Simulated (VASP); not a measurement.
# Band-edge properties of Te2Mo, part 7 of 11

The runs below take Te2Mo at its given cell and follow the band edges through several levels. The start is a computed cell from the Materials Project.

VASP 6.6.1, plane waves and PAW; the level of theory is named at each step.

So far, least gap on mesh and path (eV): step 3 (bands on a dense mesh, LDA) 1.01; step 5 (bands with spin-orbit coupling, LDA, spin-orbit coupling) 0.880; step 8 (bands on the mesh of the strain series, LDA) 1.01; step 10 (bands of the strained cell, strain hydrostatic -0.5 %, LDA) 1.05.

### 12. Bands of the strained cell, strain hydrostatic 0.5 %

Level of this step: LDA; plane waves and PAW (Te, Mo_sv) (VASP).

INCAR reads:

```
SYSTEM = Te2Mo
PREC = Accurate
ENCUT = 400
EDIFF = 1E-06
NELM = 100
ISMEAR = 0
SIGMA = 0.02
LREAL = .FALSE.
ALGO = Normal
GGA = CA
NBANDS = 26
LORBIT = 11
LWAVE = .FALSE.
LCHARG = .FALSE.
KPAR = 4
ISIF = 2
```

POSCAR reads:

```
Te2Mo
1.0
    3.5780339429      0.0000000000      0.0000000000
   -1.7890169720      3.0986682902      0.0000000000
    0.0000000000      0.0000000000     17.6116782900
Te Mo
2 1
Direct
    0.3333333330      0.6666666670      0.9002345347
    0.3333333330      0.6666666670      0.0997654653
    0.0000000000      0.0000000000      0.0000000000
```

KPOINTS reads:

```
Automatic mesh
0
Gamma
10 10 2
0 0 0
```

KPOINTS_OPT reads:

```
Line mode
16
Line-mode
Reciprocal
  0.00000000   0.00000000   0.00000000 GAMMA
  0.50000000   0.00000000   0.00000000 M

  0.50000000   0.00000000   0.00000000 M
  0.33333333   0.33333333   0.00000000 K

  0.33333333   0.33333333   0.00000000 K
  0.00000000   0.00000000   0.00000000 GAMMA

  0.00000000   0.00000000   0.00000000 GAMMA
  0.00000000   0.00000000   0.50000000 A

  0.00000000   0.00000000   0.50000000 A
  0.50000000   0.00000000   0.50000000 L

  0.50000000   0.00000000   0.50000000 L
  0.33333333   0.33333333   0.50000000 H

  0.33333333   0.33333333   0.50000000 H
  0.00000000   0.00000000   0.50000000 A

  0.50000000   0.00000000   0.50000000 L
  0.50000000   0.00000000   0.00000000 M

  0.33333333   0.33333333   0.00000000 K
  0.33333333   0.33333333   0.50000000 H
```

The projector-augmented-wave data sets are Te and Mo_sv (LDA family, release 64).

The run is started by

```
> mpirun -np 4 vasp_std
```

Output:

```text
[... set-up lines as in an earlier step ...]
 entering main loop
       N       E                     dE             d eps       ncg     rms          rms(c)
DAV:   1     0.107605189778E+03    0.10761E+03   -0.10079E+04  1872   0.659E+02
DAV:   2    -0.143604159034E+02   -0.12197E+03   -0.11616E+03  1774   0.170E+02
DAV:   3    -0.209390401016E+02   -0.65786E+01   -0.65189E+01  1800   0.324E+01
DAV:   4    -0.211274098244E+02   -0.18837E+00   -0.18831E+00  1964   0.572E+00
[...]
DAV:  19    -0.204004182762E+02   -0.79287E-05   -0.12141E-07  1310   0.108E-03    0.778E-04
DAV:  20    -0.204004229111E+02   -0.46349E-05   -0.10313E-07  1236   0.810E-04    0.943E-04
DAV:  21    -0.204004235944E+02   -0.68331E-06   -0.10428E-08  1178   0.301E-04
   1 F= -.20400424E+02 E0= -.20400424E+02  d E =-.191730E-17
 Start KPOINTS_OPT (optional k-point list driver)
k-point batch [1-28\144]
       N       E                     dE             ncg
DAV:   1    -0.807050001727E+04   -0.22991E+05     1896
DAV:   2    -0.113378742007E+05   -0.32674E+04     1808
DAV:   3    -0.115120329658E+05   -0.17416E+03     1782
DAV:   4    -0.115167903935E+05   -0.47574E+01     1978
DAV:   5    -0.115168513820E+05   -0.60988E-01     1802
DAV:   6    -0.115168537852E+05   -0.24032E-02     1996
DAV:   7    -0.115168538628E+05   -0.77593E-04     1814
DAV:   8    -0.115168538671E+05   -0.43282E-05     1558
DAV:   9    -0.115168538673E+05   -0.23882E-06     1018
[...]
k-point batch [141-144\144]
       N       E                     dE             ncg
DAV:   1     0.181353604488E+05   -0.46086E+04      272
DAV:   2     0.177131360204E+05   -0.42222E+03      258
DAV:   3     0.176905512368E+05   -0.22585E+02      246
DAV:   4     0.176899475998E+05   -0.60364E+00      296
DAV:   5     0.176899387641E+05   -0.88357E-02      248
DAV:   6     0.176899383816E+05   -0.38249E-03      304
DAV:   7     0.176899383636E+05   -0.17977E-04      256
DAV:   8     0.176899383626E+05   -0.10491E-05      224
DAV:   9     0.176899383625E+05   -0.41120E-07      160
```

Run time: 55 s. Hardware: 4 MPI ranks of Intel Xeon Platinum 8488C (Sapphire Rapids), shared host; peak memory 1.2 GiB.

OUTCAR, selected parts (step 12):

```text
  Total       -2.3137110     -2.3137110     -0.0813512      0.0000000      0.0000000      0.0000000
  in kB      -18.9845106    -18.9845106     -0.6675047      0.0000000      0.0000000      0.0000000
  external PRESSURE =     -12.8788420 kB  Pullay stress =       0.0000000 kB

 POSITION                                       TOTAL-FORCE (eV/Angst)
 -----------------------------------------------------------------------------------
     -0.00000      2.06578     15.85464         0.000000     -0.000000     -0.001431
     -0.00000      2.06578      1.75704         0.000000     -0.000000      0.001431
      0.00000      0.00000      0.00000        -0.000000      0.000000      0.000000
 -----------------------------------------------------------------------------------
    total drift:                                0.000001     -0.000001     -0.000000

  FREE ENERGIE OF THE ION-ELECTRON SYSTEM (eV)
  ---------------------------------------------------
  free  energy   TOTEN  =       -20.4004235944 eV

  energy  without entropy=      -20.4004235944  energy(sigma->0) =      -20.40042359

[... 2 parts as in an earlier step ...]

[... 1 further part left out ...]
[key lines of the parts left out:]
E-fermi :  -0.2477
```

### 13. Strained cell, atoms relaxed, strain along x -0.5 %

INCAR: that of step 12 with these lines changed.

```diff
@@ -10,3 +10,3 @@
 GGA = CA
-NBANDS = 26
+NBANDS = 19
 LORBIT = 11
@@ -15,2 +15,5 @@
 KPAR = 4
+IBRION = 2
+NSW = 30
 ISIF = 2
+EDIFFG = -0.003
```

POSCAR reads:

```
Te2Mo
1.0
    3.5424316151      0.0000000000      0.0000000000
   -1.7712158080      3.0832520300      0.0000000000
    0.0000000000      0.0000000000     17.5240580000
Te Mo
2 1
Direct
    0.3333333330      0.6666666670      0.8993648990
    0.3333333330      0.6666666670      0.1006351010
    0.0000000000      0.0000000000      0.0000000000
```

KPOINTS is that of step 12.

The run is started by

```
> mpirun -np 4 vasp_std
```

Output:

```text
[... set-up lines as in an earlier step ...]
 entering main loop
       N       E                     dE             d eps       ncg     rms          rms(c)
DAV:   1     0.108717531556E+03    0.10872E+03   -0.10457E+04  3292   0.902E+02
DAV:   2    -0.143959282051E+02   -0.12311E+03   -0.12015E+03  3149   0.210E+02
DAV:   3    -0.209919819161E+02   -0.65961E+01   -0.65459E+01  3097   0.409E+01
DAV:   4    -0.211499703125E+02   -0.15799E+00   -0.15783E+00  3365   0.641E+00
[...]
DAV:  19    -0.204295309164E+02   -0.11238E-04   -0.38290E-07  2099   0.263E-03    0.600E-04
DAV:  20    -0.204295347095E+02   -0.37931E-05   -0.17516E-07  1831   0.160E-03    0.108E-03
DAV:  21    -0.204295354154E+02   -0.70591E-06   -0.22764E-08  1630   0.625E-04
   1 F= -.20429535E+02 E0= -.20429535E+02  d E =-.204295E+02
[...]
2 F= -.20429717E+02 E0= -.20429717E+02  d E =-.181691E-03
[...]
3 F= -.20429724E+02 E0= -.20429724E+02  d E =-.188351E-03
[...]
4 F= -.20429730E+02 E0= -.20429730E+02  d E =-.646919E-05
 trial-energy change:   -0.000006  1 .order   -0.000007   -0.000013   -0.000000
 step:   1.0738(harm=  1.0738)  dis= 0.00042  next Energy=   -20.429730 (dE=-0.667E-05)
 reached required accuracy - stopping structural energy minimisation
```

It took 48 s on 4 MPI ranks; peak memory 1.2 GiB.

Parts of OUTCAR (step 13):

```text
  Total       -1.6922839     -1.8985378     -0.0847477      0.0000000      0.0000000      0.0000000
  in kB      -14.1657193    -15.8922232     -0.7094032      0.0000000      0.0000000      0.0000000
  external PRESSURE =     -10.2557819 kB  Pullay stress =       0.0000000 kB

 POSITION                                       TOTAL-FORCE (eV/Angst)
 -----------------------------------------------------------------------------------
     -0.00000      2.05468     15.75732        -0.000000      0.000032     -0.000352
     -0.00000      2.05468      1.76674        -0.000000      0.000032      0.000352
     -0.00000      0.00164      0.00000         0.000000     -0.000063      0.000000
 -----------------------------------------------------------------------------------
    total drift:                                0.000002      0.000609      0.000000

  FREE ENERGIE OF THE ION-ELECTRON SYSTEM (eV)
  ---------------------------------------------------
  free  energy   TOTEN  =       -20.4297302361 eV

  energy  without entropy=      -20.4297302361  energy(sigma->0) =      -20.42973024

[... 1 part as in an earlier step ...]

[... 3 further parts left out ...]
[key lines of the parts left out:]
E-fermi :  -0.0646
```

The run keeps the 4 symmetry operations of its start, so it cannot find a distortion of lower symmetry.

Hardly anything moved in the relaxation; the energy changed by under 0.2 meV an atom.

### 14. Bands of the strained cell, strain along x -0.5 %

INCAR: that of step 13 with these lines changed.

```diff
@@ -10,3 +10,3 @@
 GGA = CA
-NBANDS = 19
+NBANDS = 26
 LORBIT = 11
@@ -15,5 +15,2 @@
 KPAR = 4
-IBRION = 2
-NSW = 30
 ISIF = 2
-EDIFFG = -0.003
```

POSCAR reads:

```
Te2Mo
1.0
    3.5424316151      0.0000000000      0.0000000000
   -1.7712158080      3.0832520300      0.0000000000
    0.0000000000      0.0000000000     17.5240580000
Te Mo
2 1
Direct
    0.3332001525      0.6664003060      0.8991818681
    0.3332001525      0.6664003060      0.1008181319
    0.0002663610      0.0005327219      0.0000000000
```

KPOINTS is that of step 13.

KPOINTS_OPT reads:

```
Line mode
16
Line-mode
Reciprocal
  0.00000000   0.00000000   0.00000000 GAMMA
 -0.66500417   0.33250208   0.00000000 X

 -0.66500417   0.33250208   0.00000000 X
 -0.50000000   0.00000000   0.00000000 S

 -0.50000000   0.00000000   0.00000000 S
 -0.50000000   0.00000000   0.50000000 R

 -0.50000000   0.00000000   0.50000000 R
 -0.66500417   0.33250208   0.50000000 A

 -0.66500417   0.33250208   0.50000000 A
  0.00000000   0.00000000   0.50000000 Z

  0.00000000   0.00000000   0.50000000 Z
  0.00000000   0.00000000   0.00000000 GAMMA

  0.00000000   0.00000000   0.00000000 GAMMA
  0.00000000  -0.50000000   0.00000000 Y

  0.00000000  -0.50000000   0.00000000 Y
 -0.33499583  -0.33250208   0.00000000 X1

 -0.33499583  -0.33250208   0.00000000 X1
 -0.33499583  -0.33250208   0.50000000 A1

 -0.33499583  -0.33250208   0.50000000 A1
  0.00000000  -0.50000000   0.50000000 T

  0.00000000  -0.50000000   0.50000000 T
  0.00000000  -0.50000000   0.00000000 Y

  0.00000000   0.00000000   0.50000000 Z
  0.00000000  -0.50000000   0.50000000 T
```

The run is started by

```
> mpirun -np 4 vasp_std
```

Output:

```text
[... set-up lines as in an earlier step ...]
 entering main loop
       N       E                     dE             d eps       ncg     rms          rms(c)
DAV:   1     0.105553506352E+03    0.10555E+03   -0.10083E+04  4176   0.659E+02
DAV:   2    -0.145507820892E+02   -0.12010E+03   -0.11462E+03  4010   0.170E+02
DAV:   3    -0.209689420525E+02   -0.64182E+01   -0.63540E+01  3992   0.323E+01
DAV:   4    -0.211517785659E+02   -0.18284E+00   -0.18278E+00  4398   0.565E+00
[...]
DAV:  19    -0.204297254330E+02   -0.10563E-04   -0.18770E-07  2962   0.123E-03    0.770E-04
DAV:  20    -0.204297294228E+02   -0.39899E-05   -0.83572E-08  2752   0.712E-04    0.832E-04
DAV:  21    -0.204297301452E+02   -0.72239E-06   -0.11779E-08  2626   0.278E-04
   1 F= -.20429730E+02 E0= -.20429730E+02  d E =-.146445E-29
 Start KPOINTS_OPT (optional k-point list driver)
k-point batch [1-62\192]
       N       E                     dE             ncg
DAV:   1    -0.180821490269E+05   -0.61443E+05     4200
DAV:   2    -0.250367636069E+05   -0.69546E+04     4044
DAV:   3    -0.254038659657E+05   -0.36710E+03     3940
DAV:   4    -0.254138339059E+05   -0.99679E+01     4464
DAV:   5    -0.254139572859E+05   -0.12338E+00     4030
DAV:   6    -0.254139621046E+05   -0.48187E-02     4566
DAV:   7    -0.254139622656E+05   -0.16098E-03     4066
DAV:   8    -0.254139622744E+05   -0.88467E-05     3464
DAV:   9    -0.254139622749E+05   -0.50459E-06     2488
[...]
k-point batch [187-192\192]
       N       E                     dE             ncg
DAV:   1     0.369283667816E+05   -0.58173E+04      408
DAV:   2     0.362588189881E+05   -0.66955E+03      386
DAV:   3     0.362222367180E+05   -0.36582E+02      372
DAV:   4     0.362212334451E+05   -0.10033E+01      422
DAV:   5     0.362212231421E+05   -0.10303E-01      362
DAV:   6     0.362212227264E+05   -0.41567E-03      472
DAV:   7     0.362212227175E+05   -0.88728E-05      364
DAV:   8     0.362212227171E+05   -0.45085E-06      320
```

It took 87 s on 4 MPI ranks; peak memory 1.7 GiB; 5.8 min of CPU time.

OUTCAR, selected parts (step 14):

```text
  Total       -1.6904014     -1.8982020     -0.0860182      0.0000000      0.0000000      0.0000000
  in kB      -14.1499607    -15.8894121     -0.7200384      0.0000000      0.0000000      0.0000000
  external PRESSURE =     -10.2531371 kB  Pullay stress =       0.0000000 kB

 POSITION                                       TOTAL-FORCE (eV/Angst)
 -----------------------------------------------------------------------------------
     -0.00000      2.05468     15.75732        -0.000000      0.000150     -0.000274
     -0.00000      2.05468      1.76674        -0.000000      0.000150      0.000274
      0.00000      0.00164      0.00000         0.000000     -0.000299      0.000000
 -----------------------------------------------------------------------------------
    total drift:                                0.000001      0.000139      0.000000

  FREE ENERGIE OF THE ION-ELECTRON SYSTEM (eV)
  ---------------------------------------------------
  free  energy   TOTEN  =       -20.4297301452 eV

  energy  without entropy=      -20.4297301452  energy(sigma->0) =      -20.42973015

[... 1 part as in an earlier step ...]

[... 2 further parts left out ...]
[key lines of the parts left out:]
E-fermi :  -0.0738
```

### 15. Strained cell, atoms relaxed, strain along x 0.5 %

INCAR: that of step 14 with these lines changed.

```diff
@@ -10,3 +10,3 @@
 GGA = CA
-NBANDS = 26
+NBANDS = 19
 LORBIT = 11
@@ -15,2 +15,5 @@
 KPAR = 4
+IBRION = 2
+NSW = 30
 ISIF = 2
+EDIFFG = -0.003
```

POSCAR reads:

```
Te2Mo
1.0
    3.5780339429      0.0000000000      0.0000000000
   -1.7890169720      3.0832520300      0.0000000000
    0.0000000000      0.0000000000     17.5240580000
Te Mo
2 1
Direct
    0.3333333330      0.6666666670      0.8993648990
    0.3333333330      0.6666666670      0.1006351010
    0.0000000000      0.0000000000      0.0000000000
```

KPOINTS is that of step 14.

The run is started by

```
> mpirun -np 4 vasp_std
```

Output:

```text
[... set-up lines as in an earlier step ...]
 entering main loop
       N       E                     dE             d eps       ncg     rms          rms(c)
DAV:   1     0.109809989005E+03    0.10981E+03   -0.10425E+04  3292   0.904E+02
DAV:   2    -0.144612662803E+02   -0.12427E+03   -0.12128E+03  3156   0.211E+02
DAV:   3    -0.209785508366E+02   -0.65173E+01   -0.64626E+01  3098   0.408E+01
DAV:   4    -0.211399263465E+02   -0.16138E+00   -0.16123E+00  3349   0.648E+00
[...]
DAV:  19    -0.204107109616E+02   -0.10147E-04   -0.33144E-07  2043   0.225E-03    0.584E-04
DAV:  20    -0.204107147789E+02   -0.38173E-05   -0.18636E-07  1858   0.160E-03    0.107E-03
DAV:  21    -0.204107154020E+02   -0.62308E-06   -0.25460E-08  1654   0.733E-04
   1 F= -.20410715E+02 E0= -.20410715E+02  d E =-.204107E+02
[...]
2 F= -.20410893E+02 E0= -.20410893E+02  d E =-.177312E-03
[...]
3 F= -.20410901E+02 E0= -.20410901E+02  d E =-.185628E-03
[...]
4 F= -.20410907E+02 E0= -.20410907E+02  d E =-.591199E-05
 trial-energy change:   -0.000006  1 .order   -0.000006   -0.000012   -0.000000
 step:   1.0589(harm=  1.0589)  dis= 0.00047  next Energy=   -20.410907 (dE=-0.607E-05)
 reached required accuracy - stopping structural energy minimisation
```

The job ended after 49 s (4 MPI ranks; peak memory 1.2 GiB).

From OUTCAR (step 15):

```text
  Total       -2.2405180     -2.0449935     -0.0900322      0.0000000      0.0000000      0.0000000
  in kB      -18.5682453    -16.9478394     -0.7461396      0.0000000      0.0000000      0.0000000
  external PRESSURE =     -12.0874081 kB  Pullay stress =       0.0000000 kB

 POSITION                                       TOTAL-FORCE (eV/Angst)
 -----------------------------------------------------------------------------------
     -0.00000      2.05632     15.76374        -0.000000      0.000018      0.000117
     -0.00000      2.05632      1.76032        -0.000000      0.000018     -0.000117
      1.78902      3.08162     17.52406         0.000000     -0.000036      0.000000
 -----------------------------------------------------------------------------------
    total drift:                                0.000001     -0.000970     -0.000000

  FREE ENERGIE OF THE ION-ELECTRON SYSTEM (eV)
  ---------------------------------------------------
  free  energy   TOTEN  =       -20.4109069420 eV

  energy  without entropy=      -20.4109069420  energy(sigma->0) =      -20.41090694

[... 2 parts as in an earlier step ...]

[... 2 further parts left out ...]
[key lines of the parts left out:]
E-fermi :  -0.1450
```

Hardly anything moved in the relaxation; the energy changed by under 0.2 meV an atom.

[end of part 7 of 11]

[Lines on the potential files, build, host, timing and source positions are cut from VASP's logs without a mark.]

[Logs are printed without paths, hosts, clocks, repeated set-up lines and the standing remarks that a program may print on its own settings, such as how far it seeks lower states.]

[Hosts, paths, dates, database ids (printed as entryN), source tags and the programs' standing remarks are cut or masked in the printed files.]

[In band tables of VASP the shares of atoms and orbitals are scaled to a sum of 1 inside the atoms' spheres.]
